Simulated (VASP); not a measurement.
# Se: on-the-fly training of a machine-learned force field

Se, P3_121 (no. 152), 72 atoms in the cell. LDA, machine-learned force field (on-the-fly training); PAW potentials Se (LDA set).

Atoms in the training cell: 72; Target temperature (K): 300; Ensemble of the training: NpT, Langevin, temperature ramp.

## Input

INCAR:
```
SYSTEM = Se
ALGO = Normal
EDIFF = 1E-6
ENCUT = 280
GGA = CA
IBRION = 0
ISIF = 3
ISMEAR = 0
ISYM = 0
LANGEVIN_GAMMA = 10
LANGEVIN_GAMMA_L = 5
LASPH = .TRUE.
LCHARG = .FALSE.
LREAL = Auto
LWAVE = .FALSE.
MDALGO = 3
ML_LMLFF = .TRUE.
ML_MB = 1200
ML_MCONF = 600
ML_MODE = train
NCORE = 4
NELM = 80
NELMIN = 4
NSW = 3000
NWRITE = 0
PMASS = 100
POTIM = 3
PREC = Normal
RANDOM_SEED = 916777 0 0
SIGMA = 0.05
TEBEG = 90
TEEND = 390
```

KPOINTS:
```
k-points
0
Gamma
  1 1 1
```

POSCAR:
```
Se
1.0
   -4.366200000000      7.562480236000      9.907200000000
    8.732400000000      0.000000000000      9.907200000000
    6.549300000000     11.343720354000      0.000000000000
Se
72
Direct
   -0.000623877946     -0.000880250095      0.251611026297
    0.501141091456     -0.000476687390      0.263448129230
    0.002609294177      0.501925261120      0.252309555342
   -0.008809880246      0.001340593279      0.598849334506
    0.257080050884      0.244148646066      0.428609565778
    0.502262342591      0.490692926465      0.256249079842
    0.499033974965     -0.003353944512      0.589596155419
    0.746188891640      0.250241393861      0.427073726866
   -0.004736545284      0.494786064594      0.599080358953
    0.248412371073      0.750538965986      0.420737648396
    0.004356091513     -0.004585535197      0.922072042772
    0.247767305170      0.249833286336      0.754145696972
    0.501741889899      0.499619457803      0.583204008373
    0.758302305528      0.746037493745      0.425521808432
    0.504067114774     -0.010739332722      0.923594619922
    0.743951809765      0.244005858669      0.762462908214
    0.003207599900      0.502618469212      0.921375324222
    0.252194927141      0.741149472308      0.760640418124
    0.253857989548      0.254915819130      0.084515850734
    0.504814985490      0.499072589480      0.934518766201
    0.746927636629      0.749398601647      0.764694840983
    0.751718250023      0.245880158619      0.097530404640
    0.251154055378      0.752535482490      0.090651706435
    0.751685386492      0.749782524292      0.089603859135
    0.223659601019      0.115098775036      0.921451858304
    0.721211676498      0.104354628107      0.921305857837
    0.216038997027      0.611413544352      0.929199980247
    0.224560587144      0.102384418600      0.260987084905
    0.474980957120      0.351104873088      0.095060270352
    0.722762465327      0.607873827333      0.926589259569
    0.724292723379      0.105910194853      0.266019318982
    0.973079799406      0.359013429119      0.083365089734
    0.223346861309      0.607174913275      0.260970896547
    0.471656422729      0.858529140732      0.090213817753
    0.222015938238      0.111925691267      0.591777586230
    0.462662933547      0.361125282088      0.435892229541
    0.714900336920      0.612731607875      0.267039438383
    0.968072592414      0.861534853552      0.096511657017
    0.723368335754      0.110256415911      0.587633247177
    0.969974331295      0.365907597823      0.426764490782
    0.214943610957      0.619949329541      0.592079961539
    0.468862047115      0.858258548885      0.423622610356
    0.472320028756      0.357793889547      0.762548134930
    0.725160310044      0.609969058040      0.595513083223
    0.972425263798      0.863863530331      0.429290270159
    0.968369397133      0.365748039540      0.766183192921
    0.467732003675      0.863556121477      0.758450504280
    0.976231316687      0.866479207185      0.760982190091
    0.029943320888      0.148516265593      0.972303139498
    0.525294872257      0.149704059786      0.977536803627
    0.022001255395      0.642119663134      0.975738137306
    0.029488608811      0.132381130128      0.322088686209
    0.276158114813      0.388213416352      0.147764060819
    0.533818844635      0.639369167934      0.978612913364
    0.519518239065      0.140184911564      0.315415380721
    0.773264911771      0.389585344650      0.147419432209
    0.039398262163      0.632819634770      0.317384501919
    0.286195773819      0.888601265272      0.147339920124
    0.032928959044      0.131388063551      0.641810510107
    0.273817573872      0.391453554115      0.483479153969
    0.537400533211      0.642347410459      0.318202384666
    0.785102504199      0.897870806946      0.138365842614
    0.529322671221      0.137565540372      0.644085341082
    0.778548135703      0.390486367753      0.486410756381
    0.031741562278      0.636438655557      0.648184018006
    0.266456972116      0.892112717134      0.488949347240
    0.281814252481      0.381581270666      0.819794082714
    0.533061429315      0.633605328732      0.641554236246
    0.772905738144      0.897798497048      0.479363711963
    0.772295837197      0.393234748339      0.814770188190
    0.276907566968      0.894940313324      0.824495063682
    0.777674762781      0.888139933823      0.820904318366
```

Commands:
```
cat potpaw_LDA.64/Se/POTCAR > POTCAR
# POSCAR: the crystal's sites, moved at random by about 0.06 A along each axis
mpirun -np 4 vasp_gam > vasp.out
cp ML_ABN ../ML_AB.train
cp ML_FFN ../ML_FF.train
```

## Result

- MD steps with a DFT calculation: 142
- MD steps: 3000
- Force error on the training data while learning (meV/Å): 110.2
- Energy error on the training data while learning (meV/atom): 2.314
- Last threshold of the force error (eV/Å): 0.0318

Errors on the training data as learning went on:

| MD step | Energy (meV/atom) | Forces (meV/Å) | Stress (kbar) |
|---|---|---|---|
| 1 | 1.528 | 61.0 | 50.26 |
| 4 | 0.008 | 66.1 | 0.13 |
| 7 | 0.018 | 51.4 | 0.46 |
| 11 | 0.084 | 48.1 | 0.89 |
| 25 | 0.254 | 48.4 | 1.11 |
| 40 | 0.153 | 54.7 | 1.26 |
| 166 | 0.968 | 79.7 | 1.64 |
| 1039 | 2.039 | 90.3 | 1.94 |
| 1249 | 1.914 | 94.3 | 1.99 |
| 1591 | 2.572 | 100.5 | 2.12 |
| 1903 | 2.484 | 102.9 | 2.19 |
| 2348 | 2.380 | 106.4 | 2.17 |
| 2644 | 2.298 | 108.7 | 2.15 |
| 3000 | 2.314 | 110.2 | 2.13 |

DFT calculations in each fifth of the run: 36, 22, 29, 28, 27.

ML_LOGFILE:
```
ML_LOGFILE 0.2.5

* MEMORY INFORMATION ********************

Estimated memory consumption for ML force field generation (MB):

Persistent allocations for force field  :    465.8
|
|-- CMAT for basis  :     19.9
|-- SINV for basis  :      9.9
|-- FMAT for basis  :    424.0
|-- DESC for basis  :      1.0
|-- DESC product matrix  :      5.0

Persistent allocations for ab initio data     :      3.6
|
|-- Ab initio data  :      3.5
|-- Ab initio data (new)  :      0.2

Temporary allocations for sparsification  :    429.0
|
|-- SVD matrices  :    429.0

Other temporary allocations  :     34.5
|
|-- Descriptors  :     10.0
|-- Regression  :     16.7
|-- Prediction  :      7.8

Total memory consumption  :    937.8

********************

* MACHINE LEARNING SETTINGS ********************

General settings
------------------------------------------------------------
Machine learning operation mode in strings (supertag)  :         train (I) ML_MODE
Machine learning operation mode  :             0     ML_ISTART
Machine learning force field type  :        kernel     ML_TYPE
Controls the verbosity of the output at each MD step when machine learning is used  :             1     ML_OUTPUT_MODE
[... 436 lines left out ...]

Program part                                         system clock (sec)       cpu time (sec)
---------------------------------------------------|--------------------|-------------------
Setup (file I/O, parameters,...)                   |              0.191 |              0.190
Descriptor and design matrix                       |             32.198 |             31.704
Sparsification of configurations                   |              4.576 |              4.523
Regression                                         |              2.270 |              2.173
Prediction                                         |             47.972 |             47.508
---------------------------------------------------|--------------------|-------------------
TOTAL                                              |             87.207 |             86.098

********************
```

Limits: These errors are on the data that the field was fitted to, not on fresh structures; the cell changed its shape by 7 % in training, so part of the data may belong to another structure; the force error is 29 % of the forces' spread, so the field can't be used as it stands; a refit of the same data may do far better and has to be tested.

VASP 6.6.1 took 2542 s on 4 cores (Intel Xeon 6975P-C (Granite Rapids)), a shared host.
